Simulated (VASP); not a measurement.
# Si (Fd-3m) in VASP: single point with revPBE

Aim: the single point of Si with revPBE.

Everything below comes from runs of VASP 6.6.1. Logs are shortened: lines on timing, memory, paths and dates and some standing lists are left out, and cuts for length are marked.

## 1. The cell of the first run

It takes space group Fd-3m (No. 227, cubic). The conventional cell has a = 5.427 Å, b = 5.427 Å, c = 5.427 Å, α = 90.00°, β = 90.00°, γ = 90.00°. Si (site symmetry -43m) has 4 Si at 2.35 Å within 3.1 Å.

## 2. Single point, revPBE

INCAR reads:

```
SYSTEM = Si
  PREC = Accurate
  ENCUT = 500
  EDIFF = 1E-6
  ISMEAR = 0
  SIGMA = 0.01
  LREAL = .False.
  LASPH = .True.
  NELM = 120
  ALGO = Normal
  ISIF = 2
  LWAVE = .False.
  LCHARG = .False.
  GGA = RE
  NBANDS = 11
  GGA_COMPAT = .False.
```

KPOINTS reads:

```
Automatic mesh
0
Gamma
  6 6 6
  0 0 0
```

POSCAR reads:

```
Si
1.0
    0.0000000000      2.7135600000      2.7135600000
    2.7135600000      0.0000000000      2.7135600000
    2.7135600000      2.7135600000      0.0000000000
Si
2
Direct
    0.7500000000      0.7500000000      0.7500000000
    0.5000000000      0.5000000000      0.5000000000
```

Potentials or basis: VASP PAW PBE potentials, release 64 (Si).

Started as:

```
> cat potpaw_PBE.64/Si/POTCAR > POTCAR
> mpirun -np 1 vasp_std > vasp.out
```

OUTCAR:

```text
SYSTEM = Si
   PREC = Accurate
   ENCUT = 500
   EDIFF = 1E-6
   ISMEAR = 0
   LREAL = .False.
   LASPH = .True.
   NELM = 120
   ISIF = 2
   GGA = RE

 ion  position               nearest neighbor table
   1  0.750  0.750  0.750-   2 2.35   2 2.35   2 2.35   2 2.35
   2  0.500  0.500  0.500-   1 2.35   1 2.35   1 2.35   1 2.35

  LATTYP: Found a face centered cubic cell.
 ALAT       =     5.4271200000

  Lattice vectors:

 A1 = (   0.0000000000,   2.7135600000,   2.7135600000)
 A2 = (   2.7135600000,   0.0000000000,   2.7135600000)
 A3 = (   2.7135600000,   2.7135600000,   0.0000000000)

Analysis of symmetry for initial positions (statically):
=====================================================================
 Subroutine PRICEL returns:
 Original cell was already a primitive cell.

 Routine SETGRP: Setting up the symmetry group for a
 face centered cubic supercell.

 Subroutine GETGRP returns: Found 48 space group operations
 (whereof 24 operations were pure point group operations)
 out of a pool of 48 trial point group operations.

The static configuration has the point symmetry T_d .
 The point group associated with its full space group is O_h .

Analysis of symmetry for dynamics (positions and initial velocities):
=====================================================================
 Subroutine PRICEL returns:
 Original cell was already a primitive cell.

 Routine SETGRP: Setting up the symmetry group for a
 face centered cubic supercell.

 Subroutine GETGRP returns: Found 48 space group operations
 (whereof 24 operations were pure point group operations)
 out of a pool of 48 trial point group operations.

The dynamic configuration has the point symmetry T_d .
 The point group associated with its full space group is O_h .

 Subroutine INISYM returns: Found 48 space group operations
 (whereof 24 operations are pure point group operations),
 and found     1 'primitive' translations

----------------------------------------------------------------------------------------

                                     Primitive cell

  volume of cell :      39.9621

  direct lattice vectors                    reciprocal lattice vectors
     0.000000000  2.713560000  2.713560000    -0.184259792  0.184259792  0.184259792
     2.713560000  0.000000000  2.713560000     0.184259792 -0.184259792  0.184259792
     2.713560000  2.713560000  0.000000000     0.184259792  0.184259792 -0.184259792

  length of vectors
     3.837553354  3.837553354  3.837553354     0.319147321  0.319147321  0.319147321

  position of ions in fractional coordinates (direct lattice)
     0.750000000  0.750000000  0.750000000
     0.500000000  0.500000000  0.500000000

  ion indices of the primitive-cell ions
   primitive index   ion index
                 1           1
                 2           2

----------------------------------------------------------------------------------------

 KPOINTS: Automatic mesh

Automatic generation of k-mesh.
 Grid dimensions read from file:
 generate k-points for:    6    6    6

 Generating k-lattice:

  Cartesian coordinates                     Fractional coordinates (reciprocal lattice)
    -0.030709965  0.030709965  0.030709965     0.166666667  0.000000000  0.000000000
     0.030709965 -0.030709965  0.030709965     0.000000000  0.166666667  0.000000000
     0.030709965  0.030709965 -0.030709965     0.000000000  0.000000000  0.166666667

  Length of vectors
     0.053191220  0.053191220  0.053191220

  Shift w.r.t. Gamma in fractional coordinates (k-lattice)
     0.000000000  0.000000000  0.000000000

 Subroutine IBZKPT returns following result:
 ===========================================

 Found     16 irreducible k-points:

 Following reciprocal coordinates:
            Coordinates               Weight
  0.000000  0.000000  0.000000      1.000000
  0.166667  0.000000  0.000000      8.000000
  0.333333  0.000000  0.000000      8.000000
  0.500000  0.000000  0.000000      4.000000
  0.166667  0.166667  0.000000      6.000000
  0.333333  0.166667  0.000000     24.000000
[... 8 lines left out ...]
 -0.333333  0.333333  0.166667     24.000000
 -0.333333  0.500000  0.166667     12.000000
   k-points           NKPTS =     16   k-points in BZ     NKDIM =     16   number of bands    NBANDS=     11
   number of dos      NEDOS =    301   number of ions     NIONS =      2
   total plane-waves  NPLWV =  21952
   dimension x,y,z NGX =    28 NGY =   28 NGZ =   28
   dimension x,y,z NGXF=    56 NGYF=   56 NGZF=   56
   ions per type =               2
   NGX,Y,Z   is equivalent  to a cutoff of  12.13, 12.13, 12.13 a.u.
   NGXF,Y,Z  is equivalent  to a cutoff of  24.26, 24.26, 24.26 a.u.
 SYSTEM =  Si
   PREC   = accura    normal or accurate (medium, high low for compatibility)
   ISTART =      0    job   : 0-new  1-cont  2-samecut
   ICHARG =      2    charge: 1-file 2-atom 10-const
   ISPIN  =      1    spin polarized calculation?
   LNONCOLLINEAR =      F non collinear calculations
   LSORBIT =      F    spin-orbit coupling
   LASPH  =      T    aspherical Exc in radial PAW
   ENCUT  =  500.0 eV  36.75 Ry    6.06 a.u.   7.00  7.00  7.00*2*pi/ulx,y,z
   NELM   =    120;   NELMIN=  2; NELMDL= -5     # of ELM steps
   EDIFF  = 0.1E-05   stopping-criterion for ELM
   LREAL  =      F    real-space projection
   EDIFFG = 0.1E-04   stopping-criterion for IOM
   NSW    =      0    number of steps for IOM
   IBRION =     -1    ionic relax: 0-MD 1-quasi-New 2-CG
   NFREE  =      0    steps in history (QN), initial steepest desc. (CG)
   ISIF   =      2    stress and relaxation
   ISYM   =      2    0-nonsym 1-usesym 2-fastsym
   POTIM  = 0.5000    time-step for ionic-motion
   TEBEG  =    0.0;   TEEND  =   0.0 temperature during run
   PSTRESS=    0.0 pullay stress
   NELECT =       8.0000    total number of electrons
   NUPDOWN=      -1.0000    fix difference up-down
   EMIN   =  10.00;   EMAX   =-10.00  energy-range for DOS
   EFERMI =   0.00;   METHOD = LEGACY
   ISMEAR =     0;   SIGMA  =   0.01  broadening in eV -4-tet -1-fermi 0-gaus
   EFERMI_NEDOS =   21; number of points for ismear=-14 and -15
   IALGO  =     38    algorithm
   IMIX   =      4    mixing-type and parameters
     AMIX     =   0.40;   BMIX     =  1.00
     AMIX_MAG =   1.60;   BMIX_MAG =  1.00
  volume/ion in A,a.u.               =      19.98       134.84
  Fermi-wavevector in a.u.,A,eV,Ry     =   0.957684  1.809760 12.478691  0.917158
  Thomas-Fermi vector in A             =   2.086724
   LORBIT       =      0    0 simple, 1 ext, 2 COOP (PROOUT), +10 PAW based schemes
   GGA     = RE    functional components
   LHFCALC =     F    Hartree Fock is set to
   AEXX    =    0.0000 exact exchange contribution
   IVDW    =     0    specifies the selected vdW correction
   LEPSILON=     F    determine dielectric tensor
   LRPA    =     F    only Hartree local field effects (RPA)
 non-spin polarized calculation
 Gauss-broadening in eV      SIGMA  =   0.01
  energy-cutoff  :      500.00
  volume of cell :       39.96
 maximum number of plane-waves:      1032
   NGX = 13   NGY = 13   NGZ = 13

 number of electron       8.0000001 magnetization

 Free energy of the ion-electron system (eV)
  ---------------------------------------------------
  ext. energy  EPLUGINS =         0.00000000
  ---------------------------------------------------
  free energy    TOTEN  =       -10.39491245 eV

  energy without entropy =      -10.39491245  energy(sigma->0) =      -10.39491245

 E-fermi :   6.0135     XC(G=0):  -9.3478

 val. band max:        5.9071410153   @ k =   0.0000   0.0000   0.0000
 cond. band min:       6.6506377267   @ k =   0.5000   0.5000   0.0000
 fundamental gap:      0.7434967114
 Fermi energy:         6.0135309185

 k-point     1 :       0.0000    0.0000    0.0000
  band No.  band energies     occupation
      1      -6.0483      2.00000
      2       5.9071      2.00000
      3       5.9071      2.00000
      4       5.9071      2.00000
      5       8.4731      0.00000
      6       8.4731      0.00000
      7       8.4731      0.00000
      8       9.3984      0.00000
      9      13.5813      0.00000
     10      13.5813      0.00000
     11      14.0231      0.00000

 k-point     2 :       0.1667    0.0000    0.0000
  band No.  band energies     occupation
      1      -5.6866      2.00000
      2       3.5390      2.00000
      3       5.4566      2.00000
      4       5.4566      2.00000
      5       8.3046      0.00000
      6       9.1213      0.00000
      7       9.1213      0.00000
      8      11.4524      0.00000
      9      12.9643      0.00000
     10      12.9643      0.00000
     11      15.1267      0.00000

 k-point     3 :       0.3333    0.0000    0.0000
  band No.  band energies     occupation
      1      -4.6696      2.00000
      2       0.5864      2.00000
      3       4.9066      2.00000
      4       4.9066      2.00000
      5       7.7297      0.00000
      6       9.4134      0.00000
      7       9.4134      0.00000
      8      13.8669      0.00000
      9      13.8764      0.00000
     10      13.8764      0.00000
     11      15.1443      0.00000

 k-point     4 :       0.5000    0.0000    0.0000
  band No.  band energies     occupation
      1      -3.7140      2.00000
      2      -1.0499      2.00000
      3       4.7085      2.00000
      4       4.7085      2.00000
      5       7.5065      0.00000
      6       9.2443      0.00000
      7       9.2443      0.00000
      8      13.7315      0.00000
      9      16.4226      0.00000
     10      16.4226      0.00000
     11      17.2831      0.00000
[... 127 lines left out ...]
 k-point    14 :       0.5000    0.3333    0.1667
  band No.  band energies     occupation
      1      -3.7555      2.00000
      2       0.2790      2.00000
      3       2.3447      2.00000
      4       3.6151      2.00000
      5       8.7844      0.00000
      6       9.6455      0.00000
      7      10.1703      0.00000
      8      12.9915      0.00000
      9      14.9244      0.00000
     10      15.8550      0.00000
     11      19.0081      0.00000

 k-point    15 :      -0.3333    0.3333    0.1667
  band No.  band energies     occupation
      1      -2.7693      2.00000
      2      -0.9226      2.00000
      3       1.9064      2.00000
      4       3.1490      2.00000
      5       9.2841      0.00000
      6       9.4940      0.00000
      7      12.0315      0.00000
      8      12.4570      0.00000
      9      13.4834      0.00000
     10      17.0185      0.00000
     11      17.9089      0.00000

 k-point    16 :      -0.3333    0.5000    0.1667
  band No.  band energies     occupation
      1      -1.7773      2.00000
      2      -1.7773      2.00000
      3       2.2679      2.00000
      4       2.2679      2.00000
      5       8.6829      0.00000
      6       8.6829      0.00000
      7      12.6973      0.00000
      8      12.6973      0.00000
      9      16.5009      0.00000
     10      16.5009      0.00000
     11      18.8968      0.00000

------------------------ aborting loop because EDIFF is reached ----------------------------------------

  FORCE on cell =-STRESS in cart. coord.  units (eV):
  Direction    XX          YY          ZZ          XY          YZ          ZX
  --------------------------------------------------------------------------------------
  -------------------------------------------------------------------------------------
  Total        0.8196771      0.8196771      0.8196771      0.0000000      0.0000000      0.0000000
  in kB       32.8628406     32.8628406     32.8628406      0.0000000      0.0000000      0.0000000
  external PRESSURE =      32.8628406 kB  Pullay stress =       0.0000000 kB

 VOLUME and BASIS-vectors are now :
 -----------------------------------------------------------------------------
  energy-cutoff  :      500.00
  volume of cell :       39.96
      direct lattice vectors                 reciprocal lattice vectors
     0.000000000  2.713560000  2.713560000    -0.184259792  0.184259792  0.184259792
     2.713560000  0.000000000  2.713560000     0.184259792 -0.184259792  0.184259792
     2.713560000  2.713560000  0.000000000     0.184259792  0.184259792 -0.184259792

 POSITION                                       TOTAL-FORCE (eV/Angst)
 -----------------------------------------------------------------------------------
      4.07034      4.07034      4.07034        -0.000000     -0.000000     -0.000000
      2.71356      2.71356      2.71356         0.000000      0.000000      0.000000
 -----------------------------------------------------------------------------------
    total drift:                                0.000000      0.000000     -0.000000

  FREE ENERGIE OF THE ION-ELECTRON SYSTEM (eV)
  ---------------------------------------------------
  free  energy   TOTEN  =       -10.3949124452 eV

  energy  without entropy=      -10.3949124452  energy(sigma->0) =      -10.39491245
```

Run time: 9.6 s. Hardware: 1 thread of AMD EPYC 7R43 (Zen 3), shared host; peak memory 0.11 GiB.

Results:

```yaml
Free_energy: -10.3949 eV
Pressure: 3.3 GPa
Band_gap_on_the_k_mesh: 0.74 eV, indirect (least direct gap 2.57 eV)
```

Caveat: the PAW data sets were made with another functional, which shifts forces and pressure a little.
